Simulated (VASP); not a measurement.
# TiS2 (P-3m1): band edges, masses and strain, part 2 of 3

Wanted: where the band edges of TiS2 lie, how heavy the carriers are and how strain moves the gap. The start is a cell from a database of measured crystal structures.

VASP 6.6.1, plane waves and PAW; the level of theory is named at each step.

Still holding for the runs below: This run has no spin polarisation, although Ti can carry a moment.

So far. Step 3 (Bands on a dense mesh): Of the bands kept, 3 cross the Fermi level on this path.

The database entry behind the starting cell is an old determination (1949), so it need not match the best structure at ambient conditions.

### 4. Bands with spin-orbit coupling

This step: PBE, spin-orbit coupling, no spin polarisation; plane waves and PAW (Ti_sv, S) (VASP 6.6.1).

Spin-orbit coupling can split and shift the band edges, more so for heavy elements, so the bands are solved again with spinors.

The input, INCAR:

```
SYSTEM = TiS2
PREC = Accurate
ENCUT = 400
EDIFF = 1E-06
NELM = 100
ISMEAR = 0
SIGMA = 0.02
LREAL = .FALSE.
ALGO = Normal
GGA = PE
LNONCOLLINEAR = .TRUE.
MAGMOM = 0 0 0 0 0 0 0 0 0
NBANDS = 36
GGA_COMPAT = .FALSE.
LASPH = .TRUE.
LSORBIT = .TRUE.
LMAXMIX = 4
LORBIT = 11
LWAVE = .FALSE.
LCHARG = .FALSE.
KPAR = 4
ISIF = 2
```

The input, POSCAR:

```
TiS2
1.0
    3.4120001400      0.0000000000      0.0000000000
   -1.7060000700      2.9548787990      0.0000000000
    0.0000000000      0.0000000000      5.6950000000
Ti S
1 2
Direct
    0.0000000000      0.0000000000      0.0000000000
    0.3333333330      0.6666666670      0.2482062138
    0.6666666670      0.3333333330      0.7517937862
```

The input, KPOINTS:

```
Automatic mesh
0
Gamma
10 10 6
0 0 0
```

The input, KPOINTS_OPT:

```
Line mode
16
Line-mode
Reciprocal
  0.00000000   0.00000000   0.00000000 GAMMA
  0.50000000   0.00000000   0.00000000 M

  0.50000000   0.00000000   0.00000000 M
  0.33333333   0.33333333   0.00000000 K

  0.33333333   0.33333333   0.00000000 K
  0.00000000   0.00000000   0.00000000 GAMMA

  0.00000000   0.00000000   0.00000000 GAMMA
  0.00000000   0.00000000   0.50000000 A

  0.00000000   0.00000000   0.50000000 A
  0.50000000   0.00000000   0.50000000 L

  0.50000000   0.00000000   0.50000000 L
  0.33333333   0.33333333   0.50000000 H

  0.33333333   0.33333333   0.50000000 H
  0.00000000   0.00000000   0.50000000 A

  0.50000000   0.00000000   0.50000000 L
  0.50000000   0.00000000   0.00000000 M

  0.33333333   0.33333333   0.00000000 K
  0.33333333   0.33333333   0.50000000 H
```

PAW data sets: Ti_sv and S (PBE family, release 64).

Command:

```console
$ mpirun -np 4 vasp_ncl
```

The log of the run:

```text
[... set-up lines as in an earlier step ...]
 entering main loop
       N       E                     dE             d eps       ncg     rms          rms(c)
DAV:   1     0.231240336653E+03    0.23124E+03   -0.95414E+03  5200   0.114E+03
DAV:   2     0.606695522122E+01   -0.22517E+03   -0.21246E+03  5536   0.350E+02
DAV:   3    -0.217795766002E+02   -0.27847E+02   -0.26883E+02  7812   0.119E+02
DAV:   4    -0.236579171322E+02   -0.18783E+01   -0.18722E+01  7452   0.268E+01
DAV:   5    -0.237533053619E+02   -0.95388E-01   -0.95370E-01  7312   0.469E+00    0.148E+01
DAV:   6    -0.209470416312E+02    0.28063E+01   -0.92639E+00  6724   0.467E+01    0.104E+01
DAV:   7    -0.202418375499E+02    0.70520E+00   -0.49243E+00  6300   0.323E+01    0.626E+00
DAV:   8    -0.199415596025E+02    0.30028E+00   -0.68446E-01  5980   0.131E+01    0.232E+00
DAV:   9    -0.199435294078E+02   -0.19698E-02   -0.14698E-01  6560   0.269E+00    0.135E+00
DAV:  10    -0.199331050467E+02    0.10424E-01   -0.30157E-02  6592   0.266E+00    0.616E-01
DAV:  11    -0.199322059512E+02    0.89910E-03   -0.55094E-03  6532   0.111E+00    0.256E-01
DAV:  12    -0.199317781671E+02    0.42778E-03   -0.64246E-04  6128   0.298E-01    0.113E-01
DAV:  13    -0.199317373695E+02    0.40798E-04   -0.15322E-04  6816   0.918E-02    0.655E-02
DAV:  14    -0.199317375869E+02   -0.21735E-06   -0.46610E-05  6276   0.433E-02    0.347E-02
DAV:  15    -0.199317421458E+02   -0.45589E-05   -0.51683E-06  5872   0.198E-02    0.338E-02
DAV:  16    -0.199317380503E+02    0.40955E-05   -0.79397E-06  5840   0.386E-02    0.883E-03
DAV:  17    -0.199317375832E+02    0.46715E-06   -0.24600E-06  5588   0.128E-02
   1 F= -.19931738E+02 E0= -.19931698E+02  d E =-.794622E-04  mag=    -0.0000    -0.0000    -0.0000
 Start KPOINTS_OPT (optional k-point list driver)
k-point batch [1-72\144]
       N       E                     dE             ncg
DAV:   1    -0.145320393010E+04   -0.27683E+05     5208
DAV:   2    -0.174005114084E+05   -0.15947E+05     5692
DAV:   3    -0.192129969622E+05   -0.18125E+04     7524
DAV:   4    -0.193710484061E+05   -0.15805E+03     7256
DAV:   5    -0.193788795167E+05   -0.78311E+01     7124
DAV:   6    -0.193789808787E+05   -0.10136E+00     7096
DAV:   7    -0.193789838715E+05   -0.29928E-02     7396
DAV:   8    -0.193789839139E+05   -0.42438E-04     7008
DAV:   9    -0.193789839147E+05   -0.79383E-06     4076
k-point batch [73-144\144]
       N       E                     dE             ncg
DAV:   1    -0.226110728101E+04   -0.52995E+05     5208
DAV:   2    -0.177264888446E+05   -0.15465E+05     5588
DAV:   3    -0.195355709563E+05   -0.18091E+04     7420
DAV:   4    -0.196836644914E+05   -0.14809E+03     7508
DAV:   5    -0.196914560048E+05   -0.77915E+01     7104
DAV:   6    -0.196915868718E+05   -0.13087E+00     7096
DAV:   7    -0.196915913637E+05   -0.44918E-02     7368
DAV:   8    -0.196915914266E+05   -0.62938E-04     7036
DAV:   9    -0.196915914280E+05   -0.13691E-05     3964
DAV:  10    -0.196915914282E+05   -0.20999E-06     3488
```

Run time: 61 s. Hardware: 4 MPI ranks of Intel Xeon Platinum 8559C (Emerald Rapids), shared host; peak memory 1.7 GiB; 3.9 min of CPU time.

From OUTCAR (step 4):

```text
The static configuration has the point symmetry D_3d.

 Found     72 irreducible k-points:

   k-points           NKPTS =     72   k-points in BZ     NKDIM =     72   number of bands    NBANDS=     36

   NELECT =      24.0000    total number of electrons

 E-fermi :   5.4555

 k-point     1 :       0.0000    0.0000    0.0000
  band No.  band energies     occupation
    ...
     16       2.6027      1.00000
     17       2.6284      1.00000
     18       2.6284      1.00000
     19       5.3625      1.00000
     20       5.3625      1.00000
     21       5.4816      0.03235
     22       5.4816      0.03235
     23       5.5267      0.00000
     24       5.5267      0.00000
     25       5.9021      0.00000
    ...

 k-point     2 :       0.1000    0.0000    0.0000
  band No.  band energies     occupation
    ...
     20       4.5685      1.00000
     21       4.9739      1.00000
     22       4.9739      1.00000
     23       5.3852      1.00000
     24       5.3852      1.00000
     25       6.0624      0.00000
     26       6.0624      0.00000
     27       6.3709      0.00000
     28       6.3709      0.00000
     29       6.5606      0.00000
    ...

  Total        0.1295435      0.1295435      0.6496142      0.0000000      0.0000000      0.0000000
  in kB        3.6147961      3.6147961     18.1269056      0.0000000      0.0000000      0.0000000
  external PRESSURE =       8.4521659 kB  Pullay stress =       0.0000000 kB

 POSITION                                       TOTAL-FORCE (eV/Angst)
 -----------------------------------------------------------------------------------
      0.00000      0.00000      0.00000        -0.000000      0.000000      0.000000
     -0.00000      1.96992      1.41353        -0.000000      0.000000      0.001149
      1.70600      0.98496      4.28147         0.000000     -0.000000     -0.001149
 -----------------------------------------------------------------------------------
    total drift:                                0.000000     -0.000000     -0.000000

  FREE ENERGIE OF THE ION-ELECTRON SYSTEM (eV)
  ---------------------------------------------------
  free  energy   TOTEN  =       -19.9317375832 eV

  energy  without entropy=      -19.9316581210  energy(sigma->0) =      -19.93169785

 Spin-Orbit-Coupling matrix elements
 Ion:    1  E_soc:     -0.0108128
 Ion:    2  E_soc:     -0.0022280
 Ion:    3  E_soc:     -0.0022280

 magnetization (x)
# of ion       s       p       d       tot
------------------------------------------
    1        0.000   0.000   0.000   0.000
    2       -0.000  -0.000   0.000  -0.000
    3       -0.000  -0.000   0.000  -0.000
--------------------------------------------------
tot         -0.000  -0.000   0.000  -0.000

 magnetization (y)
# of ion       s       p       d       tot
------------------------------------------
    1        0.000   0.000   0.000   0.000
    2        0.000   0.000   0.000   0.000
    3       -0.000  -0.000   0.000  -0.000
--------------------------------------------------
tot          0.000  -0.000   0.000  -0.000

 magnetization (z)
# of ion       s       p       d       tot
------------------------------------------
    1        0.000  -0.000   0.000   0.000
    2        0.000   0.000   0.000   0.000
    3        0.000   0.000   0.000   0.000
--------------------------------------------------
tot          0.000  -0.000   0.000   0.000

[... 8 parts as in an earlier step ...]

[... 5 further parts left out ...]
```

This step gave:

```yaml
scf_cycles: 17
bands: 36
irreducible_k_points: 72
fermi_energy: 5.455 eV
pressure: 0.8452 GPa
```

The spin moment in the PAW sphere vanishes on all atoms.

On-site spin-orbit energy by atom:

```tsv
atom	on-site spin-orbit energy (eV)
Ti1	-0.0108
S2	-0.0022
S3	-0.0022
```

The electronic bands at the labelled points (eV, zero at the Fermi level; # counts the bands kept):

```tsv
point	#7	#8	#9	#10	#11	#12	#13	#14
Γ	-0.09	-0.09	0.03	0.03	0.07	0.07	0.45	0.45
0.53 of the way	-2.65	-2.65	-1.34	-1.34	-0.95	-0.95	0.40	0.40
M	-2.68	-2.68	-2.66	-2.66	-1.62	-1.62	0.19	0.19
0.53 of the way	-2.89	-2.89	-2.66	-2.66	-2.29	-2.29	0.91	0.91
K	-2.67	-2.67	-2.67	-2.67	-2.36	-2.36	1.10	1.10
0.47 of the way	-2.72	-2.72	-2.16	-2.16	-1.06	-1.06	0.70	0.70
Γ	-0.09	-0.09	0.03	0.03	0.07	0.07	0.45	0.45
0.53 of the way	-1.31	-1.31	-0.10	-0.10	-0.02	-0.02	0.44	0.44
A	-2.43	-2.43	-0.17	-0.17	-0.10	-0.10	0.43	0.43
0.47 of the way	-2.57	-2.57	-1.36	-1.36	-1.20	-1.20	0.45	0.45
L	-2.82	-2.82	-1.34	-1.34	-1.27	-1.27	-0.07	-0.07
0.47 of the way	-2.92	-2.92	-2.15	-2.15	-1.64	-1.64	0.52	0.52
H	-3.03	-3.03	-2.24	-2.24	-2.23	-2.23	1.12	1.12
0.47 of the way	-2.46	-2.46	-2.23	-2.23	-1.37	-1.37	0.88	0.88
A	-2.43	-2.43	-0.17	-0.17	-0.10	-0.10	0.43	0.43
jump to L	-2.82	-2.82	-1.34	-1.34	-1.27	-1.27	-0.07	-0.07
0.47 of the way	-2.79	-2.79	-1.85	-1.85	-1.44	-1.44	0.09	0.09
M	-2.68	-2.68	-2.66	-2.66	-1.62	-1.62	0.19	0.19
jump to K	-2.67	-2.67	-2.67	-2.67	-2.36	-2.36	1.10	1.10
0.53 of the way	-2.69	-2.69	-2.42	-2.42	-2.41	-2.41	1.11	1.11
H	-3.03	-3.03	-2.24	-2.24	-2.23	-2.23	1.12	1.12
```

Of the projections kept (Ti, S), the largest for each band there; the rest of the weight can lie on other orbitals:

```tsv
point	#7	#8	#9	#10	#11	#12	#13	#14
Γ	S 0.98	S 0.98	S 0.97	S 0.97	S 0.97	S 0.97	Ti 1.00	Ti 1.00
M	Ti 0.50	Ti 0.50	S 0.92	S 0.92	S 0.92	S 0.92	Ti 0.83	Ti 0.83
K	S 0.72	S 0.72	S 0.71	S 0.71	S 0.88	S 0.88	Ti 0.97	Ti 0.97
Γ	S 0.98	S 0.98	S 0.97	S 0.97	S 0.97	S 0.97	Ti 1.00	Ti 1.00
A	S 0.97	S 0.97	S 0.97	S 0.97	S 0.97	S 0.97	Ti 0.99	Ti 0.99
L	S 0.58	S 0.58	S 0.92	S 0.92	S 0.92	S 0.92	Ti 0.91	Ti 0.91
```

### 5. Orbitals for bands with HSE06

This step: PBE, no spin polarisation; plane waves and PAW (Ti_sv, S) (VASP 6.6.1).

The hybrid starts from PBE orbitals, which saves many expensive cycles.

The input, INCAR:

```
SYSTEM = TiS2
PREC = Accurate
ENCUT = 400
EDIFF = 1E-05
NELM = 100
ISMEAR = 0
SIGMA = 0.02
LREAL = .FALSE.
ALGO = Normal
GGA = PE
NBANDS = 18
LASPH = .TRUE.
LORBIT = 11
LWAVE = .TRUE.
LCHARG = .FALSE.
KPAR = 4
```

POSCAR is that of step 4.

The input, KPOINTS:

```
Automatic mesh
0
Gamma
6 6 4
0 0 0
```

Command:

```console
$ mpirun -np 4 vasp_std
```

The log of the run:

```text
[... set-up lines as in an earlier step ...]
 entering main loop
       N       E                     dE             d eps       ncg     rms          rms(c)
DAV:   1     0.187431785686E+03    0.18743E+03   -0.10222E+04   864   0.112E+03
DAV:   2    -0.464549404733E+01   -0.19208E+03   -0.18715E+03   944   0.320E+02
DAV:   3    -0.230793673158E+02   -0.18434E+02   -0.17879E+02  1188   0.954E+01
DAV:   4    -0.237184143828E+02   -0.63905E+00   -0.63821E+00  1142   0.171E+01
DAV:   5    -0.237440306759E+02   -0.25616E-01   -0.25610E-01  1304   0.312E+00    0.145E+01
DAV:   6    -0.210069162085E+02    0.27371E+01   -0.29985E+01  1078   0.466E+01    0.109E+01
DAV:   7    -0.202024222776E+02    0.80449E+00   -0.17051E+01  1092   0.305E+01    0.602E+00
DAV:   8    -0.199748196337E+02    0.22760E+00   -0.30466E+00  1024   0.146E+01    0.302E+00
DAV:   9    -0.198993984582E+02    0.75421E-01   -0.52003E-01  1082   0.588E+00    0.561E-01
DAV:  10    -0.199007687259E+02   -0.13703E-02   -0.16931E-02  1016   0.101E+00    0.419E-01
DAV:  11    -0.199021259006E+02   -0.13572E-02   -0.46323E-03  1170   0.386E-01    0.289E-01
DAV:  12    -0.199004509792E+02    0.16749E-02   -0.85187E-03  1272   0.637E-01    0.693E-02
DAV:  13    -0.199004968191E+02   -0.45840E-04   -0.19067E-04   930   0.981E-02    0.516E-02
DAV:  14    -0.199004863275E+02    0.10492E-04   -0.29677E-05   866   0.328E-02    0.169E-02
DAV:  15    -0.199004845044E+02    0.18231E-05   -0.36091E-06   518   0.131E-02
   1 F= -.19900485E+02 E0= -.19900342E+02  d E =-.284901E-03
 writing wavefunctions
```

Wall time 4.4 s (4 MPI ranks); peak memory 0.6 GiB.

Parts of OUTCAR (step 5):

```text
   k-points           NKPTS =     24   k-points in BZ     NKDIM =     24   number of bands    NBANDS=     18

   NELECT =      24.0000    total number of electrons

 E-fermi :   5.4130

 k-point     1 :       0.0000    0.0000    0.0000
  band No.  band energies     occupation
    ...
      6      -6.6415      2.00000
      7       0.1023      2.00000
      8       2.6140      2.00000
      9       2.6140      2.00000
     10       5.3954      1.78692
     11       5.4884      0.00000
     12       5.4884      0.00000
     13       5.9000      0.00000
     14       5.9000      0.00000
     15       6.3462      0.00000
    ...

  Total        0.1746405      0.1746405      0.7321753      0.0000000      0.0000000      0.0000000
  in kB        4.8731864      4.8731864     20.4306988      0.0000000      0.0000000      0.0000000
  external PRESSURE =      10.0590239 kB  Pullay stress =       0.0000000 kB

 POSITION                                       TOTAL-FORCE (eV/Angst)
 -----------------------------------------------------------------------------------
      0.00000      0.00000      0.00000         0.000000      0.000000      0.000000
     -0.00000      1.96992      1.41353         0.000000     -0.000000      0.014508
      1.70600      0.98496      4.28147        -0.000000      0.000000     -0.014508
 -----------------------------------------------------------------------------------
    total drift:                                0.000000     -0.000000     -0.000000

  FREE ENERGIE OF THE ION-ELECTRON SYSTEM (eV)
  ---------------------------------------------------
  free  energy   TOTEN  =       -19.9004845044 eV

  energy  without entropy=      -19.9001996034  energy(sigma->0) =      -19.90034205

[... 6 parts as in an earlier step ...]

[... 10 further parts left out ...]
```

The k-mesh is coarse for a metal.

This step gave:

| Quantity | Value |
| --- | --- |
| SCF cycles | 15 |
| bands | 18 |
| irreducible k-points | 24 |
| free energy (TOTEN) | -19.90 eV |
| energy at zero smearing | -19.90 eV |
| Fermi energy | 5.413 eV |
| pressure | 1.006 GPa |

The run ends at a pressure of 1.01 GPa, with forces up to 0.015 eV/Å.

(Continued in part 3 of 3.)

[Lines on the potential files, build, host, timing and source positions are cut from VASP's logs without a mark.]

[Logs are printed without paths, hosts, clocks, repeated set-up lines and the standing remarks that a program may print on its own settings, such as how far it seeks lower states.]

[Hosts, paths, dates, database ids (printed as entryN), source tags and the programs' standing remarks are cut or masked in the printed files.]

[In band tables of VASP the shares of atoms and orbitals are scaled to a sum of 1 inside the atoms' spheres.]

[Gaps and slopes under strain along one axis are those of the sampled path and mesh points; where strain splits equal valleys, another of them can be the edge.]
